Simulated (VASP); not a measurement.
# KVF3 (Pm-3m) in VASP: notebook

The runs below take KVF3 through single point, with PBEsol.

Program: VASP 6.6.1. These are calculated values, not measurements. Logs are shortened: lines on timing, memory, paths and dates and some standing lists are left out, and cuts for length are marked.

### Step 1. The cell of the first run

Symmetry: Pm-3m, No. 221, cubic system. The conventional cell has a = 3.959 Å, b = 3.959 Å, c = 3.959 Å, α = 90.00°, β = 90.00°, γ = 90.00°. K (site symmetry m-3m) has 12 F at 2.80 Å and 8 V at 3.43 Å within 3.7 Å. V (site symmetry m-3m) has 6 F at 1.98 Å within 2.6 Å. Within 2.6 Å of F (site symmetry 4/mmm) lie 2 V at 1.98 Å.

### Step 2. Single point, PBEsol, collinear spin, ferromagnetic start

The input, INCAR:

```
ALGO = Normal
EDIFF = 1E-6
ENCUT = 520
GGA = PS
ISIF = 2
ISMEAR = 1
ISPIN = 2
LASPH = True
LCHARG = True
LELF = True
LMAXMIX = 4
LORBIT = 11
LREAL = False
LVHAR = True
LWAVE = False
MAGMOM = 0 1.5 0 0 0
NBANDS = 34
NELM = 150
PREC = Accurate
SIGMA = 0.0875
```

The input, KPOINTS:

```
k-points
0
Gamma
  6 6 6
```

The input, POSCAR:

```
KVF3
1.0
    3.9586710859      0.0000000000      0.0000000000
    0.0000000000      3.9586710859      0.0000000000
    0.0000000000      0.0000000000      3.9586710859
K V F
1 1 3
Direct
    0.0000000000      0.0000000000      0.0000000000
    0.5000000000      0.5000000000      0.5000000000
    0.5000000000      0.5000000000      0.0000000000
    0.0000000000      0.5000000000      0.5000000000
    0.5000000000      0.0000000000      0.5000000000
```

Potentials or basis: VASP PAW PBE potentials, release 64 (K_sv, V_sv, F).

On the command line:

```console
$ cat potpaw_PBE.64/K_sv/POTCAR potpaw_PBE.64/V_sv/POTCAR potpaw_PBE.64/F/POTCAR > POTCAR
$ mpirun -np 1 vasp_std > vasp.out
```

OUTCAR:

```text
EDIFF = 1E-6
   ENCUT = 520
   GGA = PS
   ISIF = 2
   ISMEAR = 1
   ISPIN = 2
   LASPH = True
   LORBIT = 11
   LREAL = False
   NELM = 150
   PREC = Accurate

 ion  position               nearest neighbor table
   1  0.000  0.000  0.000-   3 2.80   4 2.80   5 2.80   4 2.80   5 2.80   3 2.80   4 2.80   4 2.80
                             3 2.80   5 2.80   5 2.80   3 2.80
   2  0.500  0.500  0.500-   3 1.98   4 1.98   5 1.98   3 1.98   5 1.98   4 1.98
   3  0.500  0.500  0.000-   2 1.98   2 1.98   1 2.80   1 2.80   1 2.80   1 2.80
   4  0.000  0.500  0.500-   2 1.98   2 1.98   1 2.80   1 2.80   1 2.80   1 2.80
   5  0.500  0.000  0.500-   2 1.98   2 1.98   1 2.80   1 2.80   1 2.80   1 2.80

  LATTYP: Found a simple cubic cell.
 ALAT       =     3.9586710859

  Lattice vectors:

 A1 = (   3.9586710859,   0.0000000000,   0.0000000000)
 A2 = (   0.0000000000,   3.9586710859,   0.0000000000)
 A3 = (   0.0000000000,   0.0000000000,   3.9586710859)

Analysis of symmetry for initial positions (statically):
=====================================================================
 Subroutine PRICEL returns:
 Original cell was already a primitive cell.

 Routine SETGRP: Setting up the symmetry group for a
 simple cubic supercell.

 Subroutine GETGRP returns: Found 48 space group operations
 (whereof 48 operations were pure point group operations)
 out of a pool of 48 trial point group operations.

The static configuration has the point symmetry O_h .

Analysis of symmetry for dynamics (positions and initial velocities):
=====================================================================
 Subroutine PRICEL returns:
 Original cell was already a primitive cell.

 Routine SETGRP: Setting up the symmetry group for a
 simple cubic supercell.

 Subroutine GETGRP returns: Found 48 space group operations
 (whereof 48 operations were pure point group operations)
 out of a pool of 48 trial point group operations.

The dynamic configuration has the point symmetry O_h .

Analysis of structural, dynamic, and magnetic symmetry:
=====================================================================
 Subroutine PRICEL returns:
 Original cell was already a primitive cell.

 Routine SETGRP: Setting up the symmetry group for a
 simple cubic supercell.

 Subroutine GETGRP returns: Found 48 space group operations
 (whereof 48 operations were pure point group operations)
 out of a pool of 48 trial point group operations.

The overall configuration has the point symmetry O_h .

 Subroutine INISYM returns: Found 48 space group operations
 (whereof 48 operations are pure point group operations),
 and found     1 'primitive' translations

----------------------------------------------------------------------------------------

                                     Primitive cell

  volume of cell :      62.0366

  direct lattice vectors                    reciprocal lattice vectors
     3.958671086  0.000000000  0.000000000     0.252610025  0.000000000  0.000000000
     0.000000000  3.958671086  0.000000000     0.000000000  0.252610025  0.000000000
     0.000000000  0.000000000  3.958671086     0.000000000  0.000000000  0.252610025

  length of vectors
     3.958671086  3.958671086  3.958671086     0.252610025  0.252610025  0.252610025

  position of ions in fractional coordinates (direct lattice)
     0.000000000  0.000000000  0.000000000
     0.500000000  0.500000000  0.500000000
     0.500000000  0.500000000  0.000000000
     0.000000000  0.500000000  0.500000000
     0.500000000  0.000000000  0.500000000

  ion indices of the primitive-cell ions
   primitive index   ion index
                 1           1
                 2           2
                 3           3
                 4           4
                 5           5

----------------------------------------------------------------------------------------

 KPOINTS: k-points

Automatic generation of k-mesh.
 Grid dimensions read from file:
 generate k-points for:    6    6    6

 Generating k-lattice:

  Cartesian coordinates                     Fractional coordinates (reciprocal lattice)
     0.042101671  0.000000000  0.000000000     0.166666667  0.000000000  0.000000000
     0.000000000  0.042101671  0.000000000     0.000000000  0.166666667  0.000000000
     0.000000000  0.000000000  0.042101671     0.000000000  0.000000000  0.166666667

  Length of vectors
     0.042101671  0.042101671  0.042101671

  Shift w.r.t. Gamma in fractional coordinates (k-lattice)
     0.000000000  0.000000000  0.000000000

 Subroutine IBZKPT returns following result:
 ===========================================

 Found     20 irreducible k-points:

 Following reciprocal coordinates:
            Coordinates               Weight
  0.000000  0.000000  0.000000      1.000000
  0.166667  0.000000  0.000000      6.000000
  0.333333  0.000000  0.000000      6.000000
  0.500000  0.000000  0.000000      3.000000
  0.166667  0.166667  0.000000     12.000000
  0.333333  0.166667  0.000000     24.000000
[... 12 lines left out ...]
  0.500000  0.500000  0.333333      6.000000
  0.500000  0.500000  0.500000      1.000000
   k-points           NKPTS =     20   k-points in BZ     NKDIM =     20   number of bands    NBANDS=     34
   number of dos      NEDOS =    301   number of ions     NIONS =      5
   total plane-waves  NPLWV =  27000
   dimension x,y,z NGX =    30 NGY =   30 NGZ =   30
   dimension x,y,z NGXF=    60 NGYF=   60 NGZF=   60
   ions per type =               1   1   3
   NGX,Y,Z   is equivalent  to a cutoff of  12.60, 12.60, 12.60 a.u.
   NGXF,Y,Z  is equivalent  to a cutoff of  25.20, 25.20, 25.20 a.u.
 SYSTEM =  unknown system
   PREC   = accura    normal or accurate (medium, high low for compatibility)
   ISTART =      0    job   : 0-new  1-cont  2-samecut
   ICHARG =      2    charge: 1-file 2-atom 10-const
   ISPIN  =      2    spin polarized calculation?
   LNONCOLLINEAR =      F non collinear calculations
   LSORBIT =      F    spin-orbit coupling
   LASPH  =      T    aspherical Exc in radial PAW
   ENCUT  =  520.0 eV  38.22 Ry    6.18 a.u.   7.36  7.36  7.36*2*pi/ulx,y,z
   NELM   =    150;   NELMIN=  2; NELMDL= -5     # of ELM steps
   EDIFF  = 0.1E-05   stopping-criterion for ELM
   LREAL  =      F    real-space projection
   EDIFFG = 0.1E-04   stopping-criterion for IOM
   NSW    =      0    number of steps for IOM
   IBRION =     -1    ionic relax: 0-MD 1-quasi-New 2-CG
   NFREE  =      0    steps in history (QN), initial steepest desc. (CG)
   ISIF   =      2    stress and relaxation
   ISYM   =      2    0-nonsym 1-usesym 2-fastsym
   POTIM  = 0.5000    time-step for ionic-motion
   TEBEG  =    0.0;   TEEND  =   0.0 temperature during run
   PSTRESS=    0.0 pullay stress
   NELECT =      43.0000    total number of electrons
   NUPDOWN=      -1.0000    fix difference up-down
   EMIN   =  10.00;   EMAX   =-10.00  energy-range for DOS
   EFERMI =   0.00;   METHOD = LEGACY
   ISMEAR =     1;   SIGMA  =   0.09  broadening in eV -4-tet -1-fermi 0-gaus
   EFERMI_NEDOS =   21; number of points for ismear=-14 and -15
   IALGO  =     38    algorithm
   IMIX   =      4    mixing-type and parameters
     AMIX     =   0.40;   BMIX     =  1.00
     AMIX_MAG =   1.60;   BMIX_MAG =  1.00
  volume/ion in A,a.u.               =      12.41        83.73
  Fermi-wavevector in a.u.,A,eV,Ry     =   1.448822  2.737876 28.559770  2.099084
  Thomas-Fermi vector in A             =   2.566619
   LORBIT       =     11    0 simple, 1 ext, 2 COOP (PROOUT), +10 PAW based schemes
   GGA     = PS    functional components
   LHFCALC =     F    Hartree Fock is set to
   AEXX    =    0.0000 exact exchange contribution
   IVDW    =     0    specifies the selected vdW correction
   LEPSILON=     F    determine dielectric tensor
   LRPA    =     F    only Hartree local field effects (RPA)
 spin polarized calculation
 Methfessel and Paxton  Order N= 1 SIGMA  =   0.09
  energy-cutoff  :      520.00
  volume of cell :       62.04
 maximum number of plane-waves:      1743
 NGX is ok and might be reduce to    30
   NGX = 15   NGY = 15   NGZ = 15

 number of electron      42.9999969 magnetization       3.0000812

 Free energy of the ion-electron system (eV)
  ---------------------------------------------------
  ext. energy  EPLUGINS =         0.00000000
  ---------------------------------------------------
  free energy    TOTEN  =       -29.34309198 eV

  energy without entropy =      -29.34333327  energy(sigma->0) =      -29.34317241

 E-fermi :   6.3345     XC(G=0): -10.6377

 val. band max:        6.2727558186   @ k =   0.5000   0.5000   0.5000
 cond. band min:       6.8853374022   @ k =   0.0000   0.0000   0.0000
 fundamental gap:      0.6125815835
 Fermi energy:         6.3344655895

 spin component 1

 k-point     1 :       0.0000    0.0000    0.0000
  band No.  band energies     occupation
      1     -58.9921      1.00000
      2     -33.0993      1.00000
      3     -33.0992      1.00000
      4     -33.0992      1.00000
      5     -25.9865      1.00000
      6     -20.8196      1.00000
[... 709 lines left out ...]
     32      14.9724      0.00000
     33      14.9724      0.00000
 Fermi energy:         6.3344655895

 spin component 2

 k-point     1 :       0.0000    0.0000    0.0000
  band No.  band energies     occupation
      1     -56.4336      1.00000
      2     -30.5802      1.00000
      3     -30.5802      1.00000
      4     -30.5801      1.00000
      5     -25.9797      1.00000
      6     -20.7127      1.00000
[... 709 lines left out ...]
     32      15.1773      0.00000
     33      15.1773      0.00000
 [bands above 33 left out]

------------------------ aborting loop because EDIFF is reached ----------------------------------------

  FORCE on cell =-STRESS in cart. coord.  units (eV):
  Direction    XX          YY          ZZ          XY          YZ          ZX
  --------------------------------------------------------------------------------------
  -------------------------------------------------------------------------------------
  Total        4.4405696      4.4405696      4.4405696      0.0000000     -0.0000000     -0.0000000
  in kB      114.6835168    114.6835168    114.6835168      0.0000000     -0.0000000     -0.0000000
  external PRESSURE =     114.6835168 kB  Pullay stress =       0.0000000 kB

 VOLUME and BASIS-vectors are now :
 -----------------------------------------------------------------------------
  energy-cutoff  :      520.00
  volume of cell :       62.04
      direct lattice vectors                 reciprocal lattice vectors
     3.958671086  0.000000000  0.000000000     0.252610025  0.000000000  0.000000000
     0.000000000  3.958671086  0.000000000     0.000000000  0.252610025  0.000000000
     0.000000000  0.000000000  3.958671086     0.000000000  0.000000000  0.252610025

 POSITION                                       TOTAL-FORCE (eV/Angst)
 -----------------------------------------------------------------------------------
      0.00000      0.00000      0.00000         0.000000      0.000000      0.000000
      1.97934      1.97934      1.97934         0.000000      0.000000      0.000000
      1.97934      1.97934      0.00000         0.000000      0.000000      0.000000
      0.00000      1.97934      1.97934         0.000000      0.000000      0.000000
      1.97934      0.00000      1.97934         0.000000      0.000000      0.000000
 -----------------------------------------------------------------------------------
    total drift:                                0.000000      0.000000     -0.000000

  FREE ENERGIE OF THE ION-ELECTRON SYSTEM (eV)
  ---------------------------------------------------
  free  energy   TOTEN  =       -29.3430919776 eV

  energy  without entropy=      -29.3433332677  energy(sigma->0) =      -29.34317241

 total charge

# of ion       s       p       d       tot
------------------------------------------
    1        1.954   5.577   0.035   7.566
    2        2.164   6.175   3.273  11.612
    3        1.729   4.395   0.000   6.124
    4        1.729   4.395   0.000   6.124
    5        1.729   4.395   0.000   6.124
--------------------------------------------------
tot          9.306  24.937   3.308  37.551

 magnetization (x)

# of ion       s       p       d       tot
------------------------------------------
    1       -0.000   0.001   0.006   0.006
    2        0.012   0.014   2.610   2.636
    3       -0.001   0.030   0.000   0.029
    4       -0.001   0.030   0.000   0.029
    5       -0.001   0.030   0.000   0.029
--------------------------------------------------
tot          0.008   0.104   2.616   2.729
```

Run time: 37 s. Hardware: 1 thread of Intel Xeon 6975P-C (Granite Rapids), shared host; peak memory 0.22 GiB.

What came out:

```
Free energy                                           : -29.3431 eV
Pressure                                              : 11.5 GPa
Band gap on the k mesh                                : 0.61 eV (least direct gap 1.12 eV)
Net moment                                            : 3.00 μB per cell
Site moments                                          : K +0.01; V +2.64; F +0.03 μB
Valence electrons inside the program's atomic spheres : K 7.57; V 11.61; F 6.12
```

Caveat: the cell stands under pressure; the PAW data sets were made with another functional, which shifts forces and pressure a little. A hybrid or GW would open this gap; PBEsol tends to underestimate it.

### Step 3. Single point, PBEsol, collinear spin, ferromagnetic start

This run uses another cell than the first one, of 12.97 Å³/atom.

The input, INCAR:

```
SYSTEM = KVF3
PREC = Accurate ; ENCUT = 520
EDIFF = 1E-6 ; ISMEAR = 1
SIGMA = 0.0849 ; LREAL = .False.
LASPH = .True. ; NELM = 150
ALGO = Normal ; ISIF = 2
LWAVE = .False. ; LCHARG = .False.
ISPIN = 2 ; MAGMOM = 0 1.5 0 0 0
LORBIT = 11 ; LMAXMIX = 4
GGA = PS ; NBANDS = 34
```

The input, KPOINTS:

```
Automatic mesh
0
Gamma
  6 6 6
  0 0 0
```

POSCAR, as its differences from that of step 2:

```diff
@@ -2,5 +2,5 @@
 1.0
-    3.9586710859      0.0000000000      0.0000000000
-    0.0000000000      3.9586710859      0.0000000000
-    0.0000000000      0.0000000000      3.9586710859
+    4.0177644411      0.0000000000      0.0000000000
+    0.0000000000      4.0177644411      0.0000000000
+    0.0000000000      0.0000000000      4.0177644411
 K V F
```

Potentials or basis: VASP PAW PBE potentials, release 64 (K_sv, V_sv, F).

On the command line:

```console
$ cat potpaw_PBE.64/K_sv/POTCAR potpaw_PBE.64/V_sv/POTCAR potpaw_PBE.64/F/POTCAR > POTCAR
$ mpirun -np 1 vasp_std > vasp.out
```

Run time: 36 s. Hardware: 1 thread of Intel Xeon 6975P-C (Granite Rapids), shared host; peak memory 0.22 GiB.

The run converged. Its results:

* Free energy: -29.5032 eV
* Pressure: 6.2 GPa
* Band gap on the k mesh: 0.59 eV (least direct gap 1.06 eV)
* Net moment: 3.00 μB per cell
* Site moments: K +0.01; V +2.64; F +0.03 μB
* Valence electrons inside the program's atomic spheres: K 7.56; V 11.54; F 6.11

Levels at points of the mesh, in eV from the valence-band top:
Spin up:
```
           k point  band 20  band 21  band 22  band 23  band 24  band 25  band 26  band 27
(0.00, 0.00, 0.00)    -7.14    -1.44    -1.44    -1.44     0.59     0.60     0.60     3.43
(0.50, 0.00, 0.00)    -7.32    -1.36    -0.57    -0.57     0.64     1.57     3.22     4.37
(0.50, 0.50, 0.00)    -6.82    -0.57    -0.57    -0.02     1.03     3.02     4.44     4.97
(0.50, 0.50, 0.50)    -6.80     0.00     0.00     0.00     3.03     3.03     3.79     3.79
```
Spin down:
```csv
k point,band 17,band 18,band 19,band 20,band 21,band 22,band 23,band 24
"(0.00, 0.00, 0.00)",-7.32,-7.07,-7.07,-7.07,0.95,1.25,1.25,1.25
"(0.50, 0.00, 0.00)",-7.68,-7.55,-7.24,-7.24,1.44,2.15,2.17,2.17
"(0.50, 0.50, 0.00)",-7.85,-7.54,-7.54,-6.72,2.13,2.13,2.46,2.72
"(0.50, 0.50, 0.50)",-8.54,-6.70,-6.70,-6.70,2.81,2.81,2.81,4.07
```

Caveat: the cell stands under pressure; the PAW data sets were made with another functional, which shifts forces and pressure a little.

### Step 4. Single point, PBEsol, collinear spin, ferromagnetic start

This run uses another cell than the first one, of 13.54 Å³/atom.

The input, INCAR:

```
SYSTEM = KVF3
PREC     = Accurate       ! precision mode
ENCUT    = 520            ! plane-wave cutoff, eV
EDIFF    = 1E-6           ! SCF threshold, eV
ISMEAR   = 1              ! smearing method
SIGMA    = 0.0831         ! smearing width, eV
LREAL    = .False.        ! projectors in reciprocal space
LASPH    = .True.         ! aspherical terms in the spheres
NELM     = 150            ! most SCF steps
ALGO     = Normal         ! electronic algorithm
ISIF     = 2              ! what is computed and relaxed
LWAVE    = .False.        ! write WAVECAR
LCHARG   = .False.        ! write CHGCAR
ISPIN    = 2              ! spin polarisation
MAGMOM   = 0 1.5 0 0 0    ! initial moments
LORBIT   = 11             ! projections on sites
LMAXMIX  = 4              ! l up to which the mixer works
GGA      = PS             ! functional
NBANDS   = 34             ! bands
```

KPOINTS is that of step 3.

POSCAR, as its differences from that of step 3:

```diff
@@ -2,5 +2,5 @@
 1.0
-    4.0177644411      0.0000000000      0.0000000000
-    0.0000000000      4.0177644411      0.0000000000
-    0.0000000000      0.0000000000      4.0177644411
+    4.0751688316      0.0000000000      0.0000000000
+    0.0000000000      4.0751688316      0.0000000000
+    0.0000000000      0.0000000000      4.0751688316
 K V F
```

On the command line:

```console
$ cat potpaw_PBE.64/K_sv/POTCAR potpaw_PBE.64/V_sv/POTCAR potpaw_PBE.64/F/POTCAR > POTCAR
$ mpirun -np 1 vasp_std > vasp.out
```

Wall time 38 s (1 thread of Intel Xeon 6975P-C (Granite Rapids), shared host); peak memory 0.22 GiB.

Results (log left out):

- Free energy: -29.5806 eV
- Pressure: 2.1 GPa
- Band gap on the k mesh: 0.58 eV (least direct gap 1.01 eV)
- Net moment: 3.00 μB per cell
- Site moments: K +0.00; V +2.65; F +0.02 μB
- Valence electrons inside the program's atomic spheres: K 7.55; V 11.47; F 6.10

Levels at points of the mesh, in eV from the valence-band top:
Spin up:
```tsv
k point	band 21	band 22	band 23	band 24	band 25	band 26
(0.00, 0.00, 0.00)	-1.32	-1.32	-1.32	0.58	0.59	0.59
(0.50, 0.00, 0.00)	-1.25	-0.53	-0.53	0.63	1.48	3.24
(0.50, 0.50, 0.00)	-0.53	-0.53	-0.02	0.99	2.87	4.49
(0.50, 0.50, 0.50)	0.00	0.00	0.00	2.88	2.88	3.90
```
Spin down:
| k point | band 18 | band 19 | band 20 | band 21 | band 22 | band 23 |
| --- | --- | --- | --- | --- | --- | --- |
| (0.00, 0.00, 0.00) | -6.79 | -6.79 | -6.79 | 0.95 | 1.40 | 1.40 |
| (0.50, 0.00, 0.00) | -7.22 | -6.94 | -6.94 | 1.57 | 2.14 | 2.24 |
| (0.50, 0.50, 0.00) | -7.23 | -7.23 | -6.44 | 2.20 | 2.20 | 2.43 |
| (0.50, 0.50, 0.50) | -6.42 | -6.42 | -6.42 | 2.82 | 2.82 | 2.82 |

Caveat: the PAW data sets were made with another functional, which shifts forces and pressure a little. A hybrid or GW would open this gap; PBEsol tends to underestimate it.

(Continued in part 2 of 2.)
